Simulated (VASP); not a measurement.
# TiRe (Cmmm) in VASP: single point with r2SCAN

Aim: the single point of TiRe with r2SCAN.

Everything below comes from runs of VASP 6.6.1. Logs are shortened: lines on timing, memory, paths and dates and some standing lists are left out, and cuts for length are marked.

### 1 The cell of the first run

Symmetry: Cmmm, No. 65, orthorhombic system. Conventional cell: a = 4.286 Å, b = 4.533 Å, c = 3.118 Å, α = 90.00°, β = 90.00°, γ = 90.00°. Ti (site symmetry mmm) has 8 Re at 2.65 to 2.75 Å and 6 Ti at 3.12 Å within 3.5 Å. Re (site symmetry mmm) has 8 Ti at 2.65 to 2.75 Å and 6 Re at 3.12 Å within 3.5 Å.

### 2 Single point, r2SCAN (strain +0.0562 x Voigt [0, 0, 0, 0, 1, 0])

POSCAR reads:

```
TiRe
1.0
    3.1180000000      0.0000000000      0.0876158000
    0.0000000000      3.1180000000      0.0000000000
    0.0876158000      0.0000000000      3.1180000000
Ti Re
1 1
Direct
    0.5000000000      0.5000000000      0.5000000000
    0.0000000000      0.0000000000      0.0000000000
```

INCAR.step1 reads:

```
SYSTEM = TiRe
  PREC = Accurate
  ENCUT = 520
  ISMEAR = 0
  SIGMA = 0.15
  LREAL = .False.
  LASPH = .True.
  NELM = 100
  NBANDS = 16
  GGA = PE
  ALGO = Normal
  EDIFF = 1E-4
  LWAVE = .True.
  LCHARG = .False.
```

INCAR.step2 reads:

```
SYSTEM = TiRe
  PREC = Accurate
  ENCUT = 520
  EDIFF = 1E-6
  ISMEAR = 0
  SIGMA = 0.15
  LREAL = .False.
  LASPH = .True.
  NELM = 100
  ALGO = Normal
  ISIF = 2
  LWAVE = .False.
  LCHARG = .False.
  METAGGA = R2SCAN
  LMIXTAU = .True.
  NBANDS = 16
  ISTART = 1
```

KPOINTS reads:

```
Automatic mesh
0
Gamma
  16 16 16
  0 0 0
```

Potentials or basis: VASP PAW PBE potentials, release 64 (Ti_sv, Re).

On the command line:

```console
> cat potpaw_PBE.64/Ti_sv/POTCAR potpaw_PBE.64/Re/POTCAR > POTCAR
> cp INCAR.step1 INCAR
> mpirun -np 1 vasp_std > vasp.out
> cp INCAR.step2 INCAR
> mpirun -np 1 vasp_std > vasp.out
```

OUTCAR:

```text
SYSTEM = TiRe
   PREC = Accurate
   ENCUT = 520
   EDIFF = 1E-6
   ISMEAR = 0
   LREAL = .False.
   LASPH = .True.
   NELM = 100
   ISIF = 2
   METAGGA = R2SCAN
   ISTART = 1

 ion  position               nearest neighbor table
   1  0.500  0.500  0.500-   2 2.65   2 2.65   2 2.65   2 2.65   2 2.75   2 2.75   2 2.75   2 2.75

   2  0.000  0.000  0.000-   1 2.65   1 2.65   1 2.65   1 2.65   1 2.75   1 2.75   1 2.75   1 2.75

  LATTYP: Found a base centered orthorhombic cell.
 ALAT       =     4.2856104348
 B/A-ratio  =     1.0578248791
 C/A-ratio  =     0.7275509633

  Lattice vectors:

 A1 = (  -3.1180000000,   0.0000000000,  -0.0876158000)
 A2 = (   0.0876158000,   0.0000000000,   3.1180000000)
 A3 = (   0.0000000000,   3.1180000000,   0.0000000000)

Analysis of symmetry for initial positions (statically):
=====================================================================
 Subroutine PRICEL returns:
 Original cell was already a primitive cell.

 Routine SETGRP: Setting up the symmetry group for a
 base centered orthorhombic supercell.

 Subroutine GETGRP returns: Found  8 space group operations
 (whereof  8 operations were pure point group operations)
 out of a pool of  8 trial point group operations.

The static configuration has the point symmetry D_2h.

Analysis of symmetry for dynamics (positions and initial velocities):
=====================================================================
 Subroutine PRICEL returns:
 Original cell was already a primitive cell.

 Routine SETGRP: Setting up the symmetry group for a
 base centered orthorhombic supercell.

 Subroutine GETGRP returns: Found  8 space group operations
 (whereof  8 operations were pure point group operations)
 out of a pool of  8 trial point group operations.

The dynamic configuration has the point symmetry D_2h.

 Subroutine INISYM returns: Found  8 space group operations
 (whereof  8 operations are pure point group operations),
 and found     1 'primitive' translations

----------------------------------------------------------------------------------------

                                     Primitive cell

  volume of cell :      30.2890

  direct lattice vectors                    reciprocal lattice vectors
     3.118000000  0.000000000  0.087615800     0.320971852  0.000000000 -0.009019309
     0.000000000  3.118000000  0.000000000     0.000000000  0.320718409  0.000000000
     0.087615800  0.000000000  3.118000000    -0.009019309  0.000000000  0.320971852

  length of vectors
     3.119230759  3.118000000  3.119230759     0.321098548  0.320718409  0.321098548

  position of ions in fractional coordinates (direct lattice)
     0.500000000  0.500000000  0.500000000
     0.000000000  0.000000000  0.000000000

  ion indices of the primitive-cell ions
   primitive index   ion index
                 1           1
                 2           2

----------------------------------------------------------------------------------------

 KPOINTS: Automatic mesh

Automatic generation of k-mesh.
 Grid dimensions read from file:
 generate k-points for:   16   16   16

 Generating k-lattice:

  Cartesian coordinates                     Fractional coordinates (reciprocal lattice)
     0.020060741  0.000000000 -0.000563707     0.062500000  0.000000000 -0.000000000
     0.000000000  0.020044901  0.000000000     0.000000000  0.062500000  0.000000000
    -0.000563707  0.000000000  0.020060741    -0.000000000  0.000000000  0.062500000

  Length of vectors
     0.020068659  0.020044901  0.020068659

  Shift w.r.t. Gamma in fractional coordinates (k-lattice)
     0.000000000  0.000000000  0.000000000

 Subroutine IBZKPT returns following result:
 ===========================================

 Found    657 irreducible k-points:

 Following reciprocal coordinates:
            Coordinates               Weight
  0.000000  0.000000  0.000000      1.000000
  0.062500  0.000000  0.000000      4.000000
  0.125000  0.000000  0.000000      4.000000
  0.187500  0.000000  0.000000      4.000000
  0.250000  0.000000  0.000000      4.000000
  0.312500  0.000000  0.000000      4.000000
[... 16 lines left out ...]
  0.250000  0.125000  0.000000      8.000000
  0.312500  0.125000  0.000000      8.000000
 [... further k-points ...]
   k-points           NKPTS =    657   k-points in BZ     NKDIM =    657   number of bands    NBANDS=     16
   number of dos      NEDOS =    301   number of ions     NIONS =      2
   total plane-waves  NPLWV =  13824
   dimension x,y,z NGX =    24 NGY =   24 NGZ =   24
   dimension x,y,z NGXF=    48 NGYF=   48 NGZF=   48
   ions per type =               1   1
   NGX,Y,Z   is equivalent  to a cutoff of  12.79, 12.80, 12.79 a.u.
   NGXF,Y,Z  is equivalent  to a cutoff of  25.58, 25.59, 25.58 a.u.
 SYSTEM =  TiRe
   PREC   = accura    normal or accurate (medium, high low for compatibility)
   ISTART =      1    job   : 0-new  1-cont  2-samecut
   ICHARG =      0    charge: 1-file 2-atom 10-const
   ISPIN  =      1    spin polarized calculation?
   LNONCOLLINEAR =      F non collinear calculations
   LSORBIT =      F    spin-orbit coupling
   LASPH  =      T    aspherical Exc in radial PAW
   ENCUT  =  520.0 eV  38.22 Ry    6.18 a.u.   5.80  5.80  5.80*2*pi/ulx,y,z
   NELM   =    100;   NELMIN=  2; NELMDL=  0     # of ELM steps
   EDIFF  = 0.1E-05   stopping-criterion for ELM
   LREAL  =      F    real-space projection
   EDIFFG = 0.1E-04   stopping-criterion for IOM
   NSW    =      0    number of steps for IOM
   IBRION =     -1    ionic relax: 0-MD 1-quasi-New 2-CG
   NFREE  =      0    steps in history (QN), initial steepest desc. (CG)
   ISIF   =      2    stress and relaxation
   ISYM   =      2    0-nonsym 1-usesym 2-fastsym
   POTIM  = 0.5000    time-step for ionic-motion
   TEBEG  =    0.0;   TEEND  =   0.0 temperature during run
   PSTRESS=    0.0 pullay stress
   NELECT =      19.0000    total number of electrons
   NUPDOWN=      -1.0000    fix difference up-down
   EMIN   =  10.00;   EMAX   =-10.00  energy-range for DOS
   EFERMI =   0.00;   METHOD = LEGACY
   ISMEAR =     0;   SIGMA  =   0.15  broadening in eV -4-tet -1-fermi 0-gaus
   EFERMI_NEDOS =   21; number of points for ismear=-14 and -15
   IALGO  =     38    algorithm
   IMIX   =      4    mixing-type and parameters
     AMIX     =   0.40;   BMIX     =  1.00
     AMIX_MAG =   1.60;   BMIX_MAG =  1.00
  volume/ion in A,a.u.               =      15.14       102.20
  Fermi-wavevector in a.u.,A,eV,Ry     =   1.401407  2.648275 26.721046  1.963941
  Thomas-Fermi vector in A             =   2.524271
   LORBIT       =      0    0 simple, 1 ext, 2 COOP (PROOUT), +10 PAW based schemes
   METAGGA = R2SCAN    functional components
   LHFCALC =     F    Hartree Fock is set to
   AEXX    =    0.0000 exact exchange contribution
   IVDW    =     0    specifies the selected vdW correction
   LEPSILON=     F    determine dielectric tensor
   LRPA    =     F    only Hartree local field effects (RPA)
 non-spin polarized calculation
 Gauss-broadening in eV      SIGMA  =   0.15
  energy-cutoff  :      520.00
  volume of cell :       30.29
 maximum number of plane-waves:       832
   NGX = 11   NGY = 11   NGZ = 11

 number of electron      19.0000000 magnetization

 Free energy of the ion-electron system (eV)
  ---------------------------------------------------
  ext. energy  EPLUGINS =         0.00000000
  ---------------------------------------------------
  free energy    TOTEN  =       -66.28407043 eV

  energy without entropy =      -66.26696776  energy(sigma->0) =      -66.27551909

 E-fermi :   8.0307     XC(G=0): -13.9873

 val. band max:        8.0305278425   @ k =   0.3750   0.4375   0.1875
 cond. band min:       8.0330750884   @ k =   0.4375   0.3125   0.1250
 fundamental gap:      0.0025472459
 Fermi energy:         8.0306695160

 k-point     1 :       0.0000    0.0000    0.0000
  band No.  band energies     occupation
      1     -50.3564      2.00000
      2     -25.4869      2.00000
      3     -25.4861      2.00000
      4     -25.4802      2.00000
      5       0.0104      2.00000
      6       3.7575      2.00000
[... 8 lines left out ...]
     15      13.4118      0.00000
     16      17.7316      0.00000

 k-point     2 :       0.0625    0.0000    0.0000
  band No.  band energies     occupation
      1     -50.3555      2.00000
      2     -25.4930      2.00000
      3     -25.4867      2.00000
      4     -25.4821      2.00000
      5       0.0989      2.00000
      6       3.8063      2.00000
[... 8 lines left out ...]
     15      13.2549      0.00000
     16      17.6270      0.00000

 k-point     3 :       0.1250    0.0000    0.0000
  band No.  band energies     occupation
      1     -50.3528      2.00000
      2     -25.5179      2.00000
      3     -25.4863      2.00000
      4     -25.4824      2.00000
      5       0.3588      2.00000
      6       3.9435      2.00000
[... 8 lines left out ...]
     15      12.9348      0.00000
     16      16.9122      0.00000

 k-point     4 :       0.1875    0.0000    0.0000
  band No.  band energies     occupation
      1     -50.3488      2.00000
      2     -25.5558      2.00000
      3     -25.4858      2.00000
      4     -25.4820      2.00000
      5       0.7728      2.00000
      6       4.1629      2.00000
[... 8 lines left out ...]
     15      12.5888      0.00000
     16      15.8984      0.00000
[... 324 lines left out ...]
 k-point    22 :       0.1875    0.1250    0.0000
  band No.  band energies     occupation
      1     -50.3457      2.00000
      2     -25.5549      2.00000
      3     -25.5161      2.00000
      4     -25.4805      2.00000
      5       1.0862      2.00000
      6       4.3457      2.00000
[... 8 lines left out ...]
     15      13.0225      0.00000
     16      16.7000      0.00000

 k-point    23 :       0.2500    0.1250    0.0000
  band No.  band energies     occupation
      1     -50.3413      2.00000
      2     -25.5969      2.00000
      3     -25.5149      2.00000
      4     -25.4793      2.00000
      5       1.5941      2.00000
      6       4.5924      2.00000
[... 8 lines left out ...]
     15      12.8169      0.00000
     16      15.5751      0.00000

 k-point    24 :       0.3125    0.1250    0.0000
  band No.  band energies     occupation
      1     -50.3369      2.00000
      2     -25.6392      2.00000
      3     -25.5132      2.00000
      4     -25.4782      2.00000
      5       2.1684      2.00000
      6       4.8595      2.00000
[... 8 lines left out ...]
     15      12.5048      0.00000
     16      14.4866      0.00000

 [... further k-points ...]

------------------------ aborting loop because EDIFF is reached ----------------------------------------

  FORCE on cell =-STRESS in cart. coord.  units (eV):
  Direction    XX          YY          ZZ          XY          YZ          ZX
  --------------------------------------------------------------------------------------
  -------------------------------------------------------------------------------------
  Total       -0.3837844     -0.4484402     -0.3837844      0.0000000      0.0000000     -0.7441912
  in kB      -20.3007775    -23.7208290    -20.3007775      0.0000000      0.0000000    -39.3649644
  external PRESSURE =     -21.4407947 kB  Pullay stress =       0.0000000 kB

 VOLUME and BASIS-vectors are now :
 -----------------------------------------------------------------------------
  energy-cutoff  :      520.00
  volume of cell :       30.29
      direct lattice vectors                 reciprocal lattice vectors
     3.118000000  0.000000000  0.087615800     0.320971852  0.000000000 -0.009019309
     0.000000000  3.118000000  0.000000000     0.000000000  0.320718409  0.000000000
     0.087615800  0.000000000  3.118000000    -0.009019309  0.000000000  0.320971852

 POSITION                                       TOTAL-FORCE (eV/Angst)
 -----------------------------------------------------------------------------------
      1.60281      1.55900      1.60281         0.000000      0.000000      0.000000
      0.00000      0.00000      0.00000        -0.000000      0.000000      0.000000
 -----------------------------------------------------------------------------------
    total drift:                                0.000000      0.000000     -0.000000

  FREE ENERGIE OF THE ION-ELECTRON SYSTEM (eV)
  ---------------------------------------------------
  free  energy   TOTEN  =       -66.2840704282 eV

  energy  without entropy=      -66.2669677573  energy(sigma->0) =      -66.27551909
```

Wall time 14 min (1 thread of Intel Xeon 8259CL, shared host); peak memory 0.45 GiB.

Results:

| Quantity | Value |
| --- | --- |
| Free energy | -66.2841 eV |
| Pressure | -2.1 GPa |
| Band gap on the k mesh | zero (an odd number of electrons rules out a gap without spin polarisation) |

Stress tensor (GPa, compression positive):
```
-2.03  0.00 -3.94
 0.00 -2.37  0.00
-3.94  0.00 -2.03
```

Caveat: the cell differs from its parent crystal (strain +0.0562 x Voigt [0, 0, 0, 0, 1, 0]); the PAW data sets were made with another functional, which shifts forces and pressure a little; spin-orbit coupling is left out, which moves the levels of the heavy elements.
